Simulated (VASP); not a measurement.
# SbPd (P6_3/mmc) in VASP: a series of runs, part 2 of 2

VASP 6.6.1. Earlier steps stand in the parts before.

## Step 3: Single point, PBEsol

This run uses another cell than the first one, of 19.85 Å³/atom.

Input file INCAR:

```
SYSTEM = SbPd
ALGO = Normal
EDIFF = 1E-7
ENCUT = 520
GGA = PS
ISIF = 2
ISMEAR = -1
LASPH = .True.
LCHARG = .False.
LREAL = .False.
LWAVE = .False.
NBANDS = 23
NELM = 100
PREC = Accurate
SIGMA = 0.08
```

Input file KPOINTS:

```
k-points
0
Gamma
  12 12 8
  0 0 0
```

Input file POSCAR:

```
SbPd
1.0
    4.0672561366      0.0000000000      0.0000000000
   -2.0336280683      3.5223471380      0.0000000000
    0.0000000000      0.0000000000      5.5425565616
Sb Pd
2 2
Direct
    0.3333333333      0.6666666667      0.2500000000
    0.6666666667      0.3333333333      0.7500000000
    0.0000000000      0.0000000000      0.0000000000
    0.0000000000      0.0000000000      0.5000000000
```

Potentials or basis: VASP PAW PBE potentials, release 64 (Sb, Pd).

On the command line:

```sh
cat potpaw_PBE.64/Sb/POTCAR potpaw_PBE.64/Pd/POTCAR > POTCAR
mpirun -np 1 vasp_std > vasp.out
```

OUTCAR:

```text
SYSTEM = SbPd
   EDIFF = 1E-7
   ENCUT = 520
   GGA = PS
   ISIF = 2
   ISMEAR = -1
   LASPH = .True.
   LREAL = .False.
   NELM = 100
   PREC = Accurate

 ion  position               nearest neighbor table
   1  0.333  0.667  0.250-   3 2.73   4 2.73   3 2.73   4 2.73   3 2.73   4 2.73   2 3.63   2 3.63
                             2 3.63   2 3.63   2 3.63   2 3.63
   2  0.667  0.333  0.750-   3 2.73   4 2.73   3 2.73   4 2.73   3 2.73   4 2.73   1 3.63   1 3.63
                             1 3.63   1 3.63   1 3.63   1 3.63
   3  0.000  0.000  0.000-   1 2.73   2 2.73   2 2.73   1 2.73   2 2.73   1 2.73   4 2.77   4 2.77

   4  0.000  0.000  0.500-   1 2.73   2 2.73   2 2.73   1 2.73   2 2.73   1 2.73   3 2.77   3 2.77

  LATTYP: Found a hexagonal cell.
 ALAT       =     4.0672561366
 C/A-ratio  =     1.3627262153

  Lattice vectors:

 A1 = (   4.0672561366,   0.0000000000,   0.0000000000)
 A2 = (  -2.0336280683,   3.5223471380,   0.0000000000)
 A3 = (   0.0000000000,   0.0000000000,   5.5425565616)

Analysis of symmetry for initial positions (statically):
=====================================================================
 Subroutine PRICEL returns:
 Original cell was already a primitive cell.
[... 171 lines left out ...]
  free energy    TOTEN  =       -22.91281514 eV

  energy without entropy =      -22.87623071  energy(sigma->0) =      -22.89452292

 E-fermi :   9.6966     XC(G=0): -11.5532

 val. band max:        9.6918714029   @ k =   0.3333   0.0000   0.2500
 cond. band min:       9.6993929948   @ k =   0.3333   0.0000   0.1250
 fundamental gap:      0.0075215919
 Fermi energy:         9.6966429593

 k-point     1 :       0.0000    0.0000    0.0000
  band No.  band energies     occupation
      1      -2.5983      2.00000
      2       0.8917      2.00000
      3       3.3997      2.00000
      4       4.2983      2.00000
      5       4.2983      2.00000
      6       4.7550      2.00000
[... 613 lines left out ...]
     22      16.7240      0.00000
     23      18.1833      0.00000

 [... further k-points ...]
[... 5 lines left out ...]
  --------------------------------------------------------------------------------------
  -------------------------------------------------------------------------------------
  Total        0.9164232      0.9164232      0.9092371     -0.0000000      0.0000000     -0.0000000
  in kB       18.4911044     18.4911044     18.3461070     -0.0000000      0.0000000     -0.0000000
  external PRESSURE =      18.4427720 kB  Pullay stress =       0.0000000 kB

 VOLUME and BASIS-vectors are now :
 -----------------------------------------------------------------------------
  energy-cutoff  :      520.00
  volume of cell :       79.40
      direct lattice vectors                 reciprocal lattice vectors
     4.067256137  0.000000000  0.000000000     0.245866001  0.141950802  0.000000000
    -2.033628068  3.522347138  0.000000000     0.000000000  0.283901603  0.000000000
     0.000000000  0.000000000  5.542556562     0.000000000  0.000000000  0.180422155

 POSITION                                       TOTAL-FORCE (eV/Angst)
 -----------------------------------------------------------------------------------
     -0.00000      2.34823      1.38564         0.000000      0.000000      0.000000
      2.03363      1.17412      4.15692        -0.000000     -0.000000      0.000000
      0.00000      0.00000      0.00000         0.000000      0.000000      0.000000
      0.00000      0.00000      2.77128         0.000000      0.000000      0.000000
 -----------------------------------------------------------------------------------
    total drift:                               -0.000000      0.000000     -0.000000

  FREE ENERGIE OF THE ION-ELECTRON SYSTEM (eV)
  ---------------------------------------------------
  free  energy   TOTEN  =       -22.9128151391 eV

  energy  without entropy=      -22.8762307092  energy(sigma->0) =      -22.89452292
```

OSZICAR:

```text
N       E                     dE             d eps       ncg     rms          rms(c)
DAV:   1     0.166675938846E+03    0.16668E+03   -0.12557E+04  4370   0.115E+03
DAV:   2    -0.172941111125E+02   -0.18397E+03   -0.17406E+03  5021   0.243E+02
DAV:   3    -0.233340979203E+02   -0.60400E+01   -0.59474E+01  5227   0.475E+01
DAV:   4    -0.234005487125E+02   -0.66451E-01   -0.66428E-01  4874   0.528E+00
DAV:   5    -0.234020284585E+02   -0.14797E-02   -0.14797E-02  5350   0.828E-01    0.108E+01
DAV:   6    -0.230526558656E+02    0.34937E+00   -0.16146E+00  4769   0.114E+01    0.520E+00
DAV:   7    -0.229491938197E+02    0.10346E+00   -0.30833E-01  4580   0.547E+00    0.328E+00
DAV:   8    -0.229135906846E+02    0.35603E-01   -0.10623E-01  4832   0.255E+00    0.287E-01
DAV:   9    -0.229130714508E+02    0.51923E-03   -0.24321E-03  4853   0.319E-01    0.216E-01
DAV:  10    -0.229128233162E+02    0.24813E-03   -0.96849E-04  4580   0.188E-01    0.294E-02
DAV:  11    -0.229128145765E+02    0.87397E-05   -0.54728E-05  5378   0.624E-02    0.147E-02
DAV:  12    -0.229128162370E+02   -0.16604E-05   -0.38112E-06  4783   0.120E-02    0.102E-02
DAV:  13    -0.229128152450E+02    0.99197E-06   -0.44317E-07  5049   0.394E-03    0.274E-03
DAV:  14    -0.229128151140E+02    0.13104E-06   -0.10534E-07  2983   0.280E-03    0.492E-04
DAV:  15    -0.229128151391E+02   -0.25146E-07   -0.14350E-08  2381   0.720E-04
   1 F= -.22912815E+02 E0= -.22894523E+02  d E =-.365844E-01
```

stdout:

```text
POSCAR found type information on POSCAR SbPd
 POSCAR found :  2 types and       4 ions
 scaLAPACK will be used
 -----------------------------------------------------------------------------
|                                                                             |
|                                                                             |
|     You enforced a specific xc type in the INCAR file but a different       |
|     I HOPE YOU KNOW WHAT YOU ARE DOING!                                     |
|                                                                             |
 -----------------------------------------------------------------------------

 LDA part: xc-table for (Slater+PW92), standard interpolation
 POSCAR, INCAR and KPOINTS ok, starting setup
 FFT: planning ... GRIDC
 FFT: planning ... GRID_SOFT
 FFT: planning ... GRID
 WAVECAR not read
 entering main loop
```

Wall time 2.9 min (1 thread of Oxide Virtual Turin-like, shared host); peak memory 0.26 GiB.

What came out:

```yaml
Free_energy: -22.9128 eV
Pressure: 1.8 GPa
Band_gap_on_the_k_mesh: zero (bands 15 and 16 overlap by 4.15 eV)
```

Caveat: the PAW data sets were made with another functional, which shifts forces and pressure a little; spin-orbit coupling is left out, which moves the levels of the heavy elements.

## Step 4: Single point, PBEsol

This run uses another cell than the first one, of 20.01 Å³/atom.

Input file INCAR:

```
  PREC = Accurate
  ENCUT = 520
  EDIFF = 1E-6
  ISMEAR = -1
  SIGMA = 0.08
  LREAL = F
  LASPH = T
  NELM = 80
  ALGO = Normal
  ISIF = 2
  LWAVE = F
  LCHARG = T
  GGA = PS
  LELF = T
  LVHAR = T
  NBANDS = 23
```

Input file KPOINTS:

```
Automatic mesh
0
Gamma
  12 12 8
```

Input file POSCAR:

```
SbPd
1.0
    4.0781783625      0.0000000000      0.0000000000
   -2.0390891813      3.5318060631      0.0000000000
    0.0000000000      0.0000000000      5.5568067830
Sb Pd
2 2
Direct
    0.3333333333      0.6666666667      0.2500000000
    0.6666666667      0.3333333333      0.7500000000
    0.0000000000      0.0000000000      0.0000000000
    0.0000000000      0.0000000000      0.5000000000
```

On the command line:

```sh
cat potpaw_PBE.64/Sb/POTCAR potpaw_PBE.64/Pd/POTCAR > POTCAR
mpirun -np 1 vasp_std > vasp.out
```

Run time: 2.1 min. Hardware: 1 thread of Oxide Virtual Turin-like, shared host; peak memory 0.26 GiB.

The run converged. Its results:

```
Free energy            : -22.9182 eV
Pressure               : 0.8 GPa
Band gap on the k mesh : zero (bands 15 and 16 overlap by 4.11 eV)
```

Levels at points of the mesh, in eV from the Fermi level:
```
           k point  band 11  band 12  band 13  band 14  band 15  band 16  band 17  band 18  band 19  band 20
(0.00, 0.00, 0.00)    -2.37    -2.37    -0.06     0.54     0.54     2.69     3.03     3.17     3.17     5.55
(0.50, 0.00, 0.00)    -2.94    -2.52    -2.39    -2.35    -2.33    -0.71     1.60     4.05     4.35     4.87
(0.00, 0.00, 0.50)    -3.36    -3.36    -0.51    -0.51     2.31     2.31     2.31     2.31     5.34     5.34
(0.50, 0.00, 0.50)    -3.07    -3.07    -2.75    -2.75     0.43     0.43     1.86     1.86     4.54     4.54
```

Caveat: the PAW data sets were made with another functional, which shifts forces and pressure a little; spin-orbit coupling is left out, which moves the levels of the heavy elements.

## Step 5: Single point, PBEsol

This run uses another cell than the first one, of 20.17 Å³/atom.

Input file INCAR:

```
SYSTEM = SbPd
PREC = Accurate
ENCUT = 520
EDIFF = 1E-6
ISMEAR = -1
SIGMA = 0.08
LREAL = .False.
LASPH = .True.
NELM = 80
ALGO = Normal
ISIF = 2
LWAVE = .False.
LCHARG = .True.
GGA = PS
LELF = .True.
LVHAR = .True.
NBANDS = 23
```

Input file KPOINTS:

```
regular mesh
0
Gamma
  12 12 8
  0 0 0
```

Input file POSCAR:

```
SbPd
1.0
    4.0890408356      0.0000000000      0.0000000000
   -2.0445204178      3.5412132407      0.0000000000
    0.0000000000      0.0000000000      5.5711766921
Sb Pd
2 2
Direct
    0.3333333333      0.6666666667      0.2500000000
    0.6666666667      0.3333333333      0.7500000000
    0.0000000000      0.0000000000      0.0000000000
    0.0000000000      0.0000000000      0.5000000000
```

Potentials or basis: VASP PAW PBE potentials, release 64 (Sb, Pd).

On the command line:

```sh
cat potpaw_PBE.64/Sb/POTCAR potpaw_PBE.64/Pd/POTCAR > POTCAR
mpirun -np 1 vasp_std > vasp.out
```

OUTCAR:

```text
SYSTEM = SbPd
   PREC = Accurate
   ENCUT = 520
   EDIFF = 1E-6
   ISMEAR = -1
   LREAL = .False.
   LASPH = .True.
   NELM = 80
   ISIF = 2
   GGA = PS

 ion  position               nearest neighbor table
   1  0.333  0.667  0.250-   3 2.74   4 2.74   3 2.74   4 2.74   3 2.74   4 2.74   2 3.65   2 3.65
                             2 3.65   2 3.65   2 3.65   2 3.65
   2  0.667  0.333  0.750-   3 2.74   4 2.74   3 2.74   4 2.74   3 2.74   4 2.74   1 3.65   1 3.65
                             1 3.65   1 3.65   1 3.65   1 3.65
   3  0.000  0.000  0.000-   1 2.74   2 2.74   1 2.74   2 2.74   2 2.74   1 2.74   4 2.79   4 2.79

   4  0.000  0.000  0.500-   1 2.74   2 2.74   1 2.74   2 2.74   2 2.74   1 2.74   3 2.79   3 2.79
[... 828 lines left out ...]
  -------------------------------------------------------------------------------------
  Total       -0.0722488     -0.0722488     -0.0828169      0.0000000      0.0000000      0.0000000
  in kB       -1.4348967     -1.4348967     -1.6447847      0.0000000      0.0000000      0.0000000
  external PRESSURE =      -1.5048593 kB  Pullay stress =       0.0000000 kB

 VOLUME and BASIS-vectors are now :
 -----------------------------------------------------------------------------
  energy-cutoff  :      520.00
  volume of cell :       80.67
      direct lattice vectors                 reciprocal lattice vectors
     4.089040836  0.000000000  0.000000000     0.244556129  0.141194547  0.000000000
    -2.044520418  3.541213241  0.000000000     0.000000000  0.282389094  0.000000000
     0.000000000  0.000000000  5.571176692     0.000000000  0.000000000  0.179495294

 POSITION                                       TOTAL-FORCE (eV/Angst)
 -----------------------------------------------------------------------------------
     -0.00000      2.36081      1.39279        -0.000000     -0.000000      0.000000
      2.04452      1.18040      4.17838         0.000000      0.000000      0.000000
      0.00000      0.00000      0.00000         0.000000     -0.000000      0.000000
      0.00000      0.00000      2.78559        -0.000000     -0.000000      0.000000
 -----------------------------------------------------------------------------------
    total drift:                               -0.000000      0.000000      0.000000

  FREE ENERGIE OF THE ION-ELECTRON SYSTEM (eV)
  ---------------------------------------------------
  free  energy   TOTEN  =       -22.9196311276 eV

  energy  without entropy=      -22.8819748511  energy(sigma->0) =      -22.90080299
```

OSZICAR:

```text
N       E                     dE             d eps       ncg     rms          rms(c)
DAV:   1     0.165288167859E+03    0.16529E+03   -0.12530E+04  4370   0.114E+03
DAV:   2    -0.172931107843E+02   -0.18258E+03   -0.17225E+03  5050   0.242E+02
DAV:   3    -0.233309724086E+02   -0.60379E+01   -0.59548E+01  5296   0.475E+01
DAV:   4    -0.233955011412E+02   -0.64529E-01   -0.64505E-01  4860   0.519E+00
DAV:   5    -0.233969529851E+02   -0.14518E-02   -0.14518E-02  5350   0.823E-01    0.103E+01
DAV:   6    -0.230584655823E+02    0.33849E+00   -0.15946E+00  4755   0.113E+01    0.499E+00
DAV:   7    -0.229554854878E+02    0.10298E+00   -0.30670E-01  4594   0.544E+00    0.319E+00
DAV:   8    -0.229204438623E+02    0.35042E-01   -0.10871E-01  4832   0.254E+00    0.297E-01
DAV:   9    -0.229199061790E+02    0.53768E-03   -0.23860E-03  4867   0.315E-01    0.226E-01
DAV:  10    -0.229196395536E+02    0.26663E-03   -0.10054E-03  4566   0.190E-01    0.281E-02
DAV:  11    -0.229196302244E+02    0.93292E-05   -0.60877E-05  5357   0.663E-02    0.148E-02
DAV:  12    -0.229196321032E+02   -0.18788E-05   -0.44111E-06  4761   0.130E-02    0.108E-02
DAV:  13    -0.229196311276E+02    0.97566E-06   -0.46743E-07  3004   0.444E-03
   1 F= -.22919631E+02 E0= -.22900803E+02  d E =-.376563E-01
```

stdout:

```text
POSCAR found type information on POSCAR SbPd
 POSCAR found :  2 types and       4 ions
 scaLAPACK will be used
 -----------------------------------------------------------------------------
|                                                                             |
|                                                                             |
|     You enforced a specific xc type in the INCAR file but a different       |
|     I HOPE YOU KNOW WHAT YOU ARE DOING!                                     |
|                                                                             |
 -----------------------------------------------------------------------------

 LDA part: xc-table for (Slater+PW92), standard interpolation
 POSCAR, INCAR and KPOINTS ok, starting setup
 FFT: planning ... GRIDC
 FFT: planning ... GRID_SOFT
 FFT: planning ... GRID
 WAVECAR not read
 entering main loop
```

It took 1.8 min on 1 thread of Oxide Virtual Turin-like, shared host; peak memory 0.26 GiB.

What came out:

```
Free energy            : -22.9196 eV
Pressure               : -0.2 GPa
Band gap on the k mesh : zero (bands 15 and 16 overlap by 4.07 eV)
```

Caveat: the PAW data sets were made with another functional, which shifts forces and pressure a little; spin-orbit coupling is left out, which moves the levels of the heavy elements.

## Step 6: The runs side by side

| cell | gap on the mesh (eV) | pressure (GPa) |
| --- | --- | --- |
| a = 4.047, b = 4.047, c = 5.517 Å, angles 90.0, 90.0, 120.0°, 4 atoms | none | 3.9 |
| a = 4.067, b = 4.067, c = 5.543 Å, angles 90.0, 90.0, 120.0°, 4 atoms | none | 1.8 |
| a = 4.078, b = 4.078, c = 5.557 Å, angles 90.0, 90.0, 120.0°, 4 atoms | none | 0.8 |
| a = 4.089, b = 4.089, c = 5.571 Å, angles 90.0, 90.0, 120.0°, 4 atoms | none | -0.2 |

Alike in all rows: task single point; level PBEsol; potentials or basis VASP PAW PBE potentials, release 64 (Sb, Pd); no spin polarisation; k mesh 12 × 12 × 8; cutoff (eV) 520; smearing fermi-dirac 0.08 eV.

Caveats: the PAW data sets were made with another functional, which shifts forces and pressure a little; spin-orbit coupling is left out, which moves the levels of the heavy elements; the cell stands under pressure (at least some runs).

Total energies depend on the potentials used, so only differences within one code and one set of settings carry meaning.

The gap in the log of VASP goes by the Fermi energy; the results here count the filled bands.